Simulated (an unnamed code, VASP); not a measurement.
# GaN: VASP beside the unnamed code, part 2 of 2

Aim: how closely do two programs agree when they are given the same cell, functional and k mesh? The cell is taken from a series of runs on this material, whose earlier steps may have relaxed, scaled, displaced or heated it; both programs get it as it stands.

VASP 6.6.1 and the unnamed code.

So far: Starting point; VASP: zone-centre phonons, PBE.

## Step 3: unnamed code: zone-centre phonons, PBE

Level of this step: the unnamed code beside VASP: Kohn-Sham DFT, plane waves, PBE (unnamed code).

The unnamed code runs on its PAW soft_1 files.

The same cell, functional and mesh now go to the unnamed code, which takes its cutoff from its data sets.

The input, input.yaml:

```yaml
crystal:
  lattice:
    - [-0.0105300431, 2.2622000193, 2.287000282]
    - [2.2622000193, -0.0105300431, 2.287000282]
    - [2.2516699762, 2.2516699762, 0.0]
  atoms:
    - { symbol: "N", position: [0.2506523349, 0.2506523349, 0.2493476651] }
    - { symbol: Ga, position: [-0.0006523349, -0.0006523349, 0.0006523349] }
kpoints:
  mp_grid: { grid: [16, 16, 16] }
hamiltonian:
  xc: pbe
  pseudopotentials: { kind: paw, paw: { folder: soft_1 } }
scf:
  occupations: { method: fixed }
output:
  eigenvalues: true
phonons:
  method: dfpt
```

The run is started by

```sh
> dft run input.yaml --threads 4 --pin off --max-ram 10240MiB --backend cpu --events-out ev --progress --plain --runs-dir out
```

Numbers of over 12 decimals in the logs are rounded to 6 here.

Log:

```text
zone centre: on kpoints.mp_grid the ground state, and the responses unless they are solved on pairs of k-points, stand on 1098 of the mesh's 4096 k-points, reduced under 2 symmetry operations, with k and −k counted as one. Each operation leaves every solved displacement unchanged or reverses it
Engine: dft, x86_64-unknown-linux-gnu
Pseudopotentials: kind: paw
Pseudopotential: N, paw, valence charge 5, recommended cutoff 420 eV (normal), soft_1/N.paw
Pseudopotential: Ga, paw, valence charge 13, recommended cutoff 420 eV (normal), soft_1/Ga.paw
Functional definition: PBE
  parameter kappa = 0.804
  parameter beta = 0.066725
  exchange = pbe_x(kappa = kappa, mu = beta*pi^2/3)
  correlation = pbe_c(beta = beta)
Crystal: 2 atoms, lattice volume = 23.407 Å³
Basis set: ecut = 420 eV, 459 PW (Γ), exchange–correlation on 48×48×48 points (8 copies of the dense FFT grid, shifted against one another)
Bands: 13, of which v1, the nominal top of the filled ones, is band 9 counted from 1 (8 counted from 0)
Symmetry: 4 space group operations
k-points: 1098 of 4096 (irreducible under 2 space group operations, time reversal used)
Non-local potential: N, projectors of the file, l = 0: 2, l = 1: 2, l = 2: 1
Non-local potential: Ga, projectors of the file, l = 0: 2, l = 1: 2, l = 2: 3, l = 3: 1
PAW form: soft (Blöchl's): semilocal exchange-correlation on the pseudo side does not see the compensation charge
PAW one-centre angular grid: N, 110 points (default); XC on 64 Gauss nodes
PAW one-centre angular grid: Ga, 590 points (default); XC on 64 Gauss nodes
Initial density: superposition of atomic densities (chi_scale 0.1, normalization cell, long waves kept (reshape's long-wave potential 0.00 eV rms))
Initial wavefunctions: pseudopotential atomic-orbital guess
Functional: x = pbe(κ = 0.804, μ = 0.219515), c = pbe(β = 0.066725)
SCF iter   1: F=—  HF=-4168.559728 eV  |F-HF|=—  |Δ(HF+E_count)|=         —  Δρ=1.09e-1  dr2=2.43e0  ethr=3.10e-3  ⟨swp⟩=4.0  Hψ=62987  notcnv=0  defer=1883
preconditioner: auto → none  [insulator: Δε(μ)=2.359 eV  Ē_g=18.936 eV  n_scr=8 (ndim 8)  ℏωp=32.6 eV  f_vac=0.000  ε∞_Penn≈4.0]
SCF iter   2: F=—  HF=-4168.042651 eV  |F-HF|=—  |Δ(HF+E_count)|=   5.17e-1  Δρ=6.09e-2  dr2=5.43e-1  ethr=3.10e-3  ⟨swp⟩=2.1  Hψ=36129  notcnv=0  defer=301
SCF iter   3: F=—  HF=-4167.917127 eV  |F-HF|=—  |Δ(HF+E_count)|=   1.26e-1  Δρ=2.01e-2  dr2=4.74e-2  ethr=3.02e-3  ⟨swp⟩=2.0  Hψ=19942  notcnv=0  defer=2193
SCF iter   4: F=—  HF=-4167.913931 eV  |F-HF|=—  |Δ(HF+E_count)|=   3.20e-3  Δρ=8.06e-3  dr2=6.78e-3  ethr=2.63e-4  ⟨swp⟩=2.0  Hψ=28798  notcnv=0  defer=2196
SCF iter   5: F=—  HF=-4167.911002 eV  |F-HF|=—  |Δ(HF+E_count)|=   2.93e-3  Δρ=8.49e-4  dr2=7.61e-5  ethr=3.77e-5  ⟨swp⟩=2.0  Hψ=25858  notcnv=0  defer=2196
SCF iter   6: F=—  HF=-4167.911036 eV  |F-HF|=—  |Δ(HF+E_count)|=   3.37e-5  Δρ=2.39e-4  dr2=7.16e-6  ethr=4.23e-7  ⟨swp⟩=2.0  Hψ=26165  notcnv=0  defer=2196
SCF iter   7: F=—  HF=-4167.911036 eV  |F-HF|=—  |Δ(HF+E_count)|=   1.38e-7  Δρ=2.45e-5  dr2=6.84e-8  ethr=3.98e-8  ⟨swp⟩=2.8  Hψ=23784  notcnv=0
SCF iter   8: F=—  HF=-4167.911035 eV  |F-HF|=—  |Δ(HF+E_count)|=   4.35e-7  Δρ=1.07e-6  dr2=2.05e-10  ethr=3.80e-10  ⟨swp⟩=2.2  Hψ=24155  notcnv=0
SCF iter   9: F=-4167.911035 eV  HF=-4167.911035 eV  |F-HF|=3.64e-12  |Δ(HF+E_count)|=  1.82e-11  Δρ=1.70e-7  dr2=6.52e-12  ethr=1.00e-12  ⟨swp⟩=5.8  Hψ=69438  notcnv=0
SCF 1 converged in 9 iterations: F = -4167.911035 eV  dr2 = 6.52e-12
  greatest PAW one-centre occupation: 0.995 electrons in one spin orbital (limit 2), on the Ga atom at site 1 (counted from 0), in its partial waves of l = 2
DFPT response loops at Γ: preconditioner auto → none (the input reference at scf.mixing.eps_inf says where Resta's filter doesn't serve); β = 0.50; Broyden in place of MSR1
SCF converged after 9 iterations
Free energy (F): -4167.911035 eV
Harris-Foulkes:  -4167.911035 eV  (|F-HF|=3.64e-12)
Internal energy: -4167.911035 eV  (E = F + TS)
E sigma→0 (E₀):  -4167.911035 eV
Fermi energy:    9.348547 eV
--- Per-component energies (eV) ---
  E_band       = -11.216029
  E_kinetic    = 239.914722
  E_local      = -1431.955472  (includes V_loc(G=0)·N_el)
  E_nonlocal   = -54.815682
  E_hartree    = 901.007712
  E_xc         = -122.034553
  E_vxc        = -130.557035  (∫ρ·V_xc dr)
  E_paw        = -2124.404332  (= ΣΔE_a)
  E_vpaw       = -435.818768  (= ΣTr[D̂ρ^β])
  E_aug_tail   = 0.000770  (compensation charges beyond the density's cutoff)
  E_ewald      = -1575.624201
  E_smearing   = -0.000000  (= −TS)
  E_closure    = 0.000000  (closes the sum)
  Σ components = -4167.911035   (vs F -4167.911035, Δ=0.00e0)
--- Band table (eV; the first three rows and the last of 1098) ---
  k-point 0: bands = [... 5 lower, -3.8697, 9.2672, 9.2891, 9.3485, 10.8745, 19.3666, 19.5014, 19.5737]
  k-point 1: bands = [... 5 lower, -3.8704, 8.7878, 9.2479, 9.2535, 11.3151, 19.3192, 19.4384, 19.5911]
  k-point 2: bands = [... 5 lower, -3.8710, 7.7931, 9.1315, 9.1340, 12.0373, 18.8161, 19.6182, 19.7383]
  k-point 1097: bands = [... 5 lower, -2.2089, 3.1939, 6.6702, 6.7973, 12.6906, 15.9516, 20.7530, 23.0261]
--- Phonons (Γ-DFPT): 4 representative perturbations + reference, on 1098 of 4096 k-points (Σ response iterations 12) ---
  k mesh reduced under 2 symmetry operations, with k and −k counted as one. Each operation leaves every solved displacement unchanged or reverses it
  ASR residual: 6.998e-5 → 0.000e0 eV/Å²; symmetrization residual: 9.151e-7 eV/Å²
  ASR residual per site (eV/Å²): 7.00e-5 2.37e-6
  Γ frequencies (cm⁻¹): 0.00 0.00 0.00 515.96 521.88 521.96
  non-analytic LO–TO correction: not included (Born effective charges unavailable; polar crystals: no LO–TO splitting at Γ)
```

Wall time 26 s (4 threads of Intel Xeon Platinum 8375C at 2.90GHz (Ice Lake), shared host); peak memory 1.3 GiB.

## Step 4: Comparison

Known differences besides the potentials themselves: fixed occupations in the unnamed code, narrow Gaussian smearing in VASP; the cutoff is 420 eV in the unnamed code and 600 eV in VASP. Total energies have different zeros and are not compared.

Both answers:

| quantity | unnamed code | VASP | difference |
| --- | --- | --- | --- |
| optical mode 1 (cm⁻¹) | 516.0 | 513.0 | +0.57 % |
| optical mode 2 to 3 (cm⁻¹) | 521.9 | 518.9 | +0.58 % |

Modes are paired by rising frequency, not by their patterns, so a pair may set unlike modes beside each other; they are those without the splitting of longitudinal modes.

## Step 5: What came out

- r.m.s. difference of the optical zone-centre modes, each program's sorted by frequency (zone-centre phonons, PBE): 3.0 cm⁻¹
- difference in optical mode 2 to 3 (zone-centre phonons, PBE): +0.6 %

In words: The r.m.s. difference of the optical zone-centre modes, each program's sorted by frequency is 3.0 cm⁻¹ (zone-centre phonons, PBE). Among the rows given in per cent, the largest difference of the zone-centre phonons, PBE pair is in optical mode 2 to 3, +0.6 %. Such differences can come from data sets, numerical settings and the points named under the comparisons, not from the functional's error against experiment.

[Lines on the potential files, build, host, timing and source positions are cut from VASP's logs without a mark.]

[Logs are printed without paths, hosts, clocks, repeated set-up lines and the standing remarks that a program may print on its own settings, such as how far it seeks lower states.]

[Hosts, paths, dates, database ids (printed as entryN), source tags and the programs' standing remarks are cut or masked in the printed files.]

[VASP runs that did not converge can be left out without a line of their own.]
